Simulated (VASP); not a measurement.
# Ca3Mg (Fm-3m) in VASP: single point with PBEsol

Aim: the single point of Ca3Mg with PBEsol.

All numbers are computed with VASP 6.6.1; they aren't measurements. Logs are shortened: lines on timing, memory, paths and dates and some standing lists are left out, and cuts for length are marked.

## 1. The cell of the first run

Symmetry: Fm-3m, No. 225, cubic system. The conventional cell has a = 8.320 Å, b = 8.320 Å, c = 8.320 Å, α = 90.00°, β = 90.00°, γ = 90.00°. Ca (site symmetry m-3m) has 8 Ca at 3.60 Å and 6 Mg at 4.16 Å within 4.7 Å. Ca (site symmetry -43m) has 10 Ca at 3.60 to 4.16 Å and 4 Mg at 3.60 Å within 4.7 Å. Mg (site symmetry m-3m) has 14 Ca at 3.60 to 4.16 Å within 4.7 Å.

## 2. Single point, PBEsol

Input file INCAR:

```
PREC = Accurate
ENCUT = 600
EDIFF = 1E-6
ISMEAR = -1
SIGMA = 0.1
LREAL = False
LASPH = True
NELM = 120
ALGO = Normal
ISIF = 2
LWAVE = False
LCHARG = True
GGA = PS
LELF = True
LVHAR = True
NBANDS = 24
GGA_COMPAT = False
```

Input file KPOINTS:

```
Automatic mesh
0
Gamma
  4 4 4
```

Input file POSCAR:

```
Ca3Mg
1.0
    0.0000000000      4.1599250000      4.1599250000
    4.1599250000      0.0000000000      4.1599250000
    4.1599250000      4.1599250000      0.0000000000
Ca Mg
3 1
Direct
    0.5000000000      0.5000000000      0.5000000000
    0.2500000000      0.2500000000      0.2500000000
    0.7500000000      0.7500000000      0.7500000000
    0.0000000000      0.0000000000      0.0000000000
```

Potentials or basis: VASP PAW PBE potentials, release 64 (Ca_sv, Mg).

Command:

```sh
$ cat potpaw_PBE.64/Ca_sv/POTCAR potpaw_PBE.64/Mg/POTCAR > POTCAR
$ mpirun -np 1 vasp_std > vasp.out
```

OUTCAR:

```text
PREC = Accurate
   ENCUT = 600
   EDIFF = 1E-6
   ISMEAR = -1
   LREAL = False
   LASPH = True
   NELM = 120
   ISIF = 2
   GGA = PS

 ion  position               nearest neighbor table
   1  0.500  0.500  0.500-
   2  0.250  0.250  0.250-
   3  0.750  0.750  0.750-
   4  0.000  0.000  0.000-

  LATTYP: Found a face centered cubic cell.
 ALAT       =     8.3198500000

  Lattice vectors:

 A1 = (   0.0000000000,   4.1599250000,   4.1599250000)
 A2 = (   4.1599250000,   0.0000000000,   4.1599250000)
 A3 = (   4.1599250000,   4.1599250000,   0.0000000000)

Analysis of symmetry for initial positions (statically):
=====================================================================
 Subroutine PRICEL returns:
 Original cell was already a primitive cell.

 Routine SETGRP: Setting up the symmetry group for a
 face centered cubic supercell.

 Subroutine GETGRP returns: Found 48 space group operations
 (whereof 48 operations were pure point group operations)
 out of a pool of 48 trial point group operations.

The static configuration has the point symmetry O_h .

Analysis of symmetry for dynamics (positions and initial velocities):
=====================================================================
 Subroutine PRICEL returns:
 Original cell was already a primitive cell.

 Routine SETGRP: Setting up the symmetry group for a
 face centered cubic supercell.

 Subroutine GETGRP returns: Found 48 space group operations
 (whereof 48 operations were pure point group operations)
 out of a pool of 48 trial point group operations.

The dynamic configuration has the point symmetry O_h .

 Subroutine INISYM returns: Found 48 space group operations
 (whereof 48 operations are pure point group operations),
 and found     1 'primitive' translations

----------------------------------------------------------------------------------------

                                     Primitive cell

  volume of cell :     143.9748

  direct lattice vectors                    reciprocal lattice vectors
     0.000000000  4.159925000  4.159925000    -0.120194475  0.120194475  0.120194475
     4.159925000  0.000000000  4.159925000     0.120194475 -0.120194475  0.120194475
[... 65 lines left out ...]
   ICHARG =      2    charge: 1-file 2-atom 10-const
   ISPIN  =      1    spin polarized calculation?
   LNONCOLLINEAR =      F non collinear calculations
   LSORBIT =      F    spin-orbit coupling
   LASPH  =      T    aspherical Exc in radial PAW
   ENCUT  =  600.0 eV  44.10 Ry    6.64 a.u.  11.75 11.75 11.75*2*pi/ulx,y,z
   NELM   =    120;   NELMIN=  2; NELMDL= -5     # of ELM steps
   EDIFF  = 0.1E-05   stopping-criterion for ELM
   LREAL  =      F    real-space projection
   EDIFFG = 0.1E-04   stopping-criterion for IOM
   NSW    =      0    number of steps for IOM
   IBRION =     -1    ionic relax: 0-MD 1-quasi-New 2-CG
   NFREE  =      0    steps in history (QN), initial steepest desc. (CG)
   ISIF   =      2    stress and relaxation
   ISYM   =      2    0-nonsym 1-usesym 2-fastsym
   POTIM  = 0.5000    time-step for ionic-motion
   TEBEG  =    0.0;   TEEND  =   0.0 temperature during run
   PSTRESS=    0.0 pullay stress
   NELECT =      32.0000    total number of electrons
   NUPDOWN=      -1.0000    fix difference up-down
   EMIN   =  10.00;   EMAX   =-10.00  energy-range for DOS
   EFERMI =   0.00;   METHOD = LEGACY
   ISMEAR =    -1;   SIGMA  =   0.10  broadening in eV -4-tet -1-fermi 0-gaus
   EFERMI_NEDOS =   21; number of points for ismear=-14 and -15
   IALGO  =     38    algorithm
   IMIX   =      4    mixing-type and parameters
     AMIX     =   0.40;   BMIX     =  1.00
     AMIX_MAG =   1.60;   BMIX_MAG =  1.00
  volume/ion in A,a.u.               =      35.99       242.90
  Fermi-wavevector in a.u.,A,eV,Ry     =   0.991660  1.873965 13.379819  0.983389
  Thomas-Fermi vector in A             =   2.123417
   LORBIT       =      0    0 simple, 1 ext, 2 COOP (PROOUT), +10 PAW based schemes
   GGA     = PS    functional components
   LHFCALC =     F    Hartree Fock is set to
   AEXX    =    0.0000 exact exchange contribution
   IVDW    =     0    specifies the selected vdW correction
   LEPSILON=     F    determine dielectric tensor
   LRPA    =     F    only Hartree local field effects (RPA)
 non-spin polarized calculation
  energy-cutoff  :      600.00
  volume of cell :      143.97
 maximum number of plane-waves:      4909
 NGX is ok and might be reduce to    48
   NGX = 23   NGY = 23   NGZ = 23

 number of electron      32.0000003 magnetization

 Free energy of the ion-electron system (eV)
  ---------------------------------------------------
  ext. energy  EPLUGINS =         0.00000000
  ---------------------------------------------------
  free energy    TOTEN  =        -8.10973850 eV

  energy without entropy =       -7.88856223  energy(sigma->0) =       -7.99915037

 E-fermi :   2.0230     XC(G=0):  -8.0593

 val. band max:        2.0169100772   @ k =   0.2500   0.0000   0.0000
 cond. band min:       2.0824441827   @ k =   0.2500   0.2500   0.0000
 fundamental gap:      0.0655341055
 Fermi energy:         2.0229823077

 k-point     1 :       0.0000    0.0000    0.0000
  band No.  band energies     occupation
      1     -39.6620      2.00000
      2     -39.5205      2.00000
      3     -39.5171      2.00000
      4     -20.7670      2.00000
      5     -20.7670      2.00000
      6     -20.7670      2.00000
[... 205 lines left out ...]
     23       4.1941      0.00000
     24       5.0596      0.00000

------------------------ aborting loop because EDIFF is reached ----------------------------------------

  FORCE on cell =-STRESS in cart. coord.  units (eV):
  Direction    XX          YY          ZZ          XY          YZ          ZX
  --------------------------------------------------------------------------------------
  -------------------------------------------------------------------------------------
  Total       -0.5450896     -0.5450896     -0.5450896      0.0000000      0.0000000     -0.0000000
  in kB       -6.0658549     -6.0658549     -6.0658549      0.0000000      0.0000000     -0.0000000
  external PRESSURE =      -6.0658549 kB  Pullay stress =       0.0000000 kB

 VOLUME and BASIS-vectors are now :
 -----------------------------------------------------------------------------
  energy-cutoff  :      600.00
  volume of cell :      143.97
      direct lattice vectors                 reciprocal lattice vectors
     0.000000000  4.159925000  4.159925000    -0.120194475  0.120194475  0.120194475
     4.159925000  0.000000000  4.159925000     0.120194475 -0.120194475  0.120194475
     4.159925000  4.159925000  0.000000000     0.120194475  0.120194475 -0.120194475

 POSITION                                       TOTAL-FORCE (eV/Angst)
 -----------------------------------------------------------------------------------
      4.15993      4.15993      4.15993         0.000000     -0.000000     -0.000000
      2.07996      2.07996      2.07996         0.000000      0.000000     -0.000000
      6.23989      6.23989      6.23989        -0.000000      0.000000      0.000000
      0.00000      0.00000      0.00000         0.000000     -0.000000     -0.000000
 -----------------------------------------------------------------------------------
    total drift:                               -0.000000     -0.000000      0.000000

  FREE ENERGIE OF THE ION-ELECTRON SYSTEM (eV)
  ---------------------------------------------------
  free  energy   TOTEN  =        -8.1097384983 eV

  energy  without entropy=       -7.8885622335  energy(sigma->0) =       -7.99915037
```

It took 54 s on 1 thread of Intel Xeon 8481C, shared host; peak memory 0.32 GiB.

What came out:

| Property | Result |
| --- | --- |
| Free energy | -8.1097 eV |
| Pressure | -0.6 GPa |
| Band gap on the k mesh | zero (bands 16 and 17 overlap by 0.19 eV) |

Caveat: the PAW data sets were made with another functional, which shifts forces and pressure a little.

The gap in the log of VASP goes by the Fermi energy; the results here count the filled bands.